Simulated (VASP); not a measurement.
# MnS in VASP: single point with PBEsol+U

Aim: the single point of MnS with PBEsol+U.

Everything below comes from runs of VASP 6.6.1. Logs are shortened: lines on timing, memory, paths and dates and some standing lists are left out, and cuts for length are marked.

## 1. The cell of the first run

The typed cell holds 8 atoms: a = 3.954 Å, b = 7.907 Å, c = 6.343 Å, α = 90.00°, β = 90.00°, γ = 120.00°.

## 2. Single point, PBEsol+U, collinear spin, antiferromagnetic start

Contents of INCAR:

```
  ALGO = Normal
  EDIFF = 1E-6
  ENCUT = 520
  GGA = PS
  ISIF = 2
  ISMEAR = -1
  ISPIN = 2
  KPAR = 4
  LASPH = True
  LCHARG = False
  LDAU = True
  LDAUJ = 0 0
  LDAUL = 2 -1
  LDAUPRINT = 1
  LDAUTYPE = 2
  LDAUU = 4 0
  LMAXMIX = 4
  LORBIT = 11
  LREAL = False
  LWAVE = False
  MAGMOM = 4.65 -4.65 4.65 -4.65 0.02 -0.02 0.02 -0.02
  NBANDS = 52
  NELM = 150
  PREC = Accurate
  SIGMA = 0.1
```

Contents of KPOINTS:

```
k-points
0
Gamma
  8 4 4
```

Contents of POSCAR:

```
MnS
1.0
    3.9535769233      0.0000000000      0.0000000000
   -3.9535769234      6.8477961028      0.0000000000
    0.0000000000      0.0000000000      6.3425288600
Mn S
4 4
Direct
    0.3333333300      0.3333333350      0.9988446700
    0.3333333300      0.8333333350      0.9988446700
    0.6666666700      0.1666666650      0.4988614400
    0.6666666700      0.6666666650      0.4988614400
    0.6666666700      0.1666666650      0.1261543000
    0.6666666700      0.6666666650      0.1261543000
    0.3333333300      0.3333333350      0.6261406000
    0.3333333300      0.8333333350      0.6261406000
```

Potentials or basis: VASP PAW PBE potentials, release 64 (Mn_pv, S).

Started as:

```console
$ cat potpaw_PBE.64/Mn_pv/POTCAR potpaw_PBE.64/S/POTCAR > POTCAR
$ mpirun -np 4 vasp_std > vasp.out
```

OUTCAR:

```text
EDIFF = 1E-6
   ENCUT = 520
   GGA = PS
   ISIF = 2
   ISMEAR = -1
   ISPIN = 2
   LASPH = True
   LORBIT = 11
   LREAL = False
   NELM = 150
   PREC = Accurate

 ion  position               nearest neighbor table
   1  0.333  0.333  0.999-   7 2.36   5 2.42   6 2.42   5 2.42
   2  0.333  0.833  0.999-   8 2.36   6 2.42   5 2.42   6 2.42
   3  0.667  0.167  0.499-   5 2.36   7 2.42   8 2.42   7 2.42
   4  0.667  0.667  0.499-   6 2.36   8 2.42   7 2.42   8 2.42
   5  0.667  0.167  0.126-   3 2.36   1 2.42   2 2.42   1 2.42
   6  0.667  0.667  0.126-   4 2.36   2 2.42   1 2.42   2 2.42
   7  0.333  0.333  0.626-   1 2.36   3 2.42   4 2.42   3 2.42
   8  0.333  0.833  0.626-   2 2.36   4 2.42   3 2.42   4 2.42

  LATTYP: Found a simple orthorhombic cell.
 ALAT       =     3.9535769233
 B/A-ratio  =     1.6042507792
 C/A-ratio  =     1.7320508076

  Lattice vectors:

 A1 = (  -3.9535769233,   0.0000000000,   0.0000000000)
 A2 = (   0.0000000000,   0.0000000000,   6.3425288600)
 A3 = (  -0.0000000001,   6.8477961028,   0.0000000000)

Analysis of symmetry for initial positions (statically):
=====================================================================
 Subroutine PRICEL returns following result:

  LATTYP: Found a hexagonal cell.
 ALAT       =     3.9535769233
 C/A-ratio  =     1.6042507792
[... 12 lines left out ...]
 Subroutine GETGRP returns: Found  2 space group operations
 (whereof  2 operations were pure point group operations)
 out of a pool of  8 trial point group operations.

The static configuration has the point symmetry C_1h.

Analysis of symmetry for dynamics (positions and initial velocities):
=====================================================================
 Subroutine PRICEL returns following result:

  LATTYP: Found a hexagonal cell.
 ALAT       =     3.9535769233
 C/A-ratio  =     1.6042507792
[... 12 lines left out ...]
 Subroutine GETGRP returns: Found  2 space group operations
 (whereof  2 operations were pure point group operations)
 out of a pool of  8 trial point group operations.

The dynamic configuration has the point symmetry C_1h.

Analysis of structural, dynamic, and magnetic symmetry:
[... 299 lines left out ...]
  o =  0.9352  v =  0.0000  0.0000  0.0000  0.0000  0.0000 -0.7575  0.0000  0.0000 -0.6528 -0.0000      0.0000  0.0000  0.0000  0.0000  0.0000  0.0000  0.0000  0.0000  0.0000  0.0000
  o =  0.9355  v =  0.0000  0.0000  0.0000  0.0000  0.0000 -0.0000 -0.1571 -0.9737 -0.0000  0.1652      0.0000  0.0000  0.0000  0.0000  0.0000  0.0000  0.0000  0.0000  0.0000  0.0000

 number of electron      75.9999971 magnetization      -0.0000000

 Free energy of the ion-electron system (eV)
  ---------------------------------------------------
  ext. energy  EPLUGINS =         0.00000000
  ---------------------------------------------------
  free energy    TOTEN  =       -54.56843227 eV

  energy without entropy =      -54.56842671  energy(sigma->0) =      -54.56842949

 E-fermi :   4.8731     XC(G=0):  -9.5949

 val. band max:        3.8047323468   @ k =   0.0000   0.0000   0.0000
 cond. band min:       6.1028280774   @ k =   0.0000   0.0000   0.0000
 fundamental gap:      2.2980957307
 Fermi energy:         4.8731355695

 spin component 1

 k-point     1 :       0.0000    0.0000    0.0000
  band No.  band energies     occupation
      1     -46.0493      1.00000
      2     -46.0485      1.00000
      3     -46.0450      1.00000
      4     -46.0432      1.00000
      5     -46.0348      1.00000
      6     -46.0341      1.00000
[... 2537 lines left out ...]
     49       8.3903      0.00000
     50       8.7310      0.00000

 [... further k-points ...]

 [bands above 50 left out]

------------------------ aborting loop because EDIFF is reached ----------------------------------------

  FORCE on cell =-STRESS in cart. coord.  units (eV):
  Direction    XX          YY          ZZ          XY          YZ          ZX
  --------------------------------------------------------------------------------------
  -------------------------------------------------------------------------------------
  Total        2.3087650      0.7338161      5.2569036     -0.0000000      0.0001054     -0.0000000
  in kB       21.5420411      6.8469062     49.0497871     -0.0000000      0.0009831     -0.0000000
  external PRESSURE =      25.8129115 kB  Pullay stress =       0.0000000 kB

 VOLUME and BASIS-vectors are now :
 -----------------------------------------------------------------------------
  energy-cutoff  :      520.00
  volume of cell :      171.71
      direct lattice vectors                 reciprocal lattice vectors
     3.953576923  0.000000000  0.000000000     0.252935511  0.146032385  0.000000000
    -3.953576923  6.847796103  0.000000000     0.000000000  0.146032385  0.000000000
     0.000000000  0.000000000  6.342528860     0.000000000  0.000000000  0.157665818

 POSITION                                       TOTAL-FORCE (eV/Angst)
 -----------------------------------------------------------------------------------
     -0.00000      2.28260      6.33520        -0.000000      0.123739      0.364095
     -1.97679      5.70650      6.33520        -0.000000      0.123739      0.364095
      1.97679      1.14130      3.16404         0.000000     -0.123765      0.363321
      0.00000      4.56520      3.16404         0.000000     -0.123765      0.363321
      1.97679      1.14130      0.80014         0.000000     -0.103382     -0.363970
      0.00000      4.56520      0.80014         0.000000     -0.103382     -0.363970
     -0.00000      2.28260      3.97131        -0.000000      0.103408     -0.363446
     -1.97679      5.70650      3.97131        -0.000000      0.103408     -0.363446
 -----------------------------------------------------------------------------------
    total drift:                                0.000001      0.000001      0.003591

  FREE ENERGIE OF THE ION-ELECTRON SYSTEM (eV)
  ---------------------------------------------------
  free  energy   TOTEN  =       -54.5684322685 eV

  energy  without entropy=      -54.5684267067  energy(sigma->0) =      -54.56842949

 total charge

# of ion       s       p       d       tot
------------------------------------------
    1        0.271   6.227   4.897  11.395
    2        0.271   6.227   4.897  11.395
    3        0.271   6.227   4.897  11.395
    4        0.271   6.227   4.897  11.395
    5        1.306   2.469   0.000   3.775
    6        1.306   2.469   0.000   3.775
    7        1.306   2.469   0.000   3.775
    8        1.306   2.469   0.000   3.775
--------------------------------------------------
tot          6.311  34.782  19.589  60.682

 magnetization (x)

# of ion       s       p       d       tot
------------------------------------------
    1        0.035   0.051   4.400   4.486
    2       -0.035  -0.051  -4.400  -4.486
    3        0.035   0.051   4.400   4.486
    4       -0.035  -0.051  -4.400  -4.486
    5        0.002   0.008   0.000   0.010
    6       -0.002  -0.008   0.000  -0.010
    7        0.002   0.008   0.000   0.010
    8       -0.002  -0.008   0.000  -0.010
--------------------------------------------------
tot          0.000   0.000   0.000   0.000
```

stdout:

```text
POSCAR found type information on POSCAR MnS
 POSCAR found :  2 types and       8 ions
 scaLAPACK will be used
 -----------------------------------------------------------------------------
|                                                                             |
|                                                                             |
|     You enforced a specific xc type in the INCAR file but a different       |
|     I HOPE YOU KNOW WHAT YOU ARE DOING!                                     |
|                                                                             |
 -----------------------------------------------------------------------------

 LDA part: xc-table for (Slater+PW92), standard interpolation
 POSCAR, INCAR and KPOINTS ok, starting setup
 FFT: planning ... GRIDC
 FFT: planning ... GRID_SOFT
 FFT: planning ... GRID
 WAVECAR not read
 entering main loop
```

Run time: 5.4 min. Hardware: 4 MPI ranks of Intel Xeon Platinum 8375C at 2.90GHz (Ice Lake), shared host; peak memory 0.7 GiB.

Results:

```yaml
Free_energy: -54.5684 eV
Pressure: 2.6 GPa
Largest_force: 0.385 eV/Å
Band_gap_on_the_k_mesh: 2.30 eV
Net_moment: 0.00 μB per cell
Site_moments: Mn +4.49, -4.49 (each value once); S +0.01, -0.01 (each value once) μB
Valence_electrons_inside_the_program's_atomic_spheres: Mn 11.39; S 3.77
```

Forces on the atoms (eV/Å):
```
Mn   0.000  0.124  0.364
Mn   0.000  0.124  0.364
Mn   0.000 -0.124  0.363
Mn   0.000 -0.124  0.363
S    0.000 -0.103 -0.364
S    0.000 -0.103 -0.364
S    0.000  0.103 -0.363
S    0.000  0.103 -0.363
```

Eigenvalues of the final occupation matrices:
```tsv
site	spin	trace	eigenvalues
site 1 d	1	4.66	0.93 0.93 0.93 0.94 0.94
site 1 d	2	0.25	0.02 0.02 0.06 0.07 0.07
site 2 d	1	0.25	0.02 0.02 0.06 0.07 0.07
site 2 d	2	4.66	0.93 0.93 0.93 0.94 0.94
site 3 d	1	4.66	0.93 0.93 0.93 0.94 0.94
site 3 d	2	0.25	0.02 0.02 0.06 0.07 0.07
site 4 d	1	0.25	0.02 0.02 0.06 0.07 0.07
site 4 d	2	4.66	0.93 0.93 0.93 0.94 0.94
```

Caveat: the antiferromagnetic order is the one typed at the start, and another may lie lower; the PAW data sets were made with another functional, which shifts forces and pressure a little. A k mesh can miss the band edges.
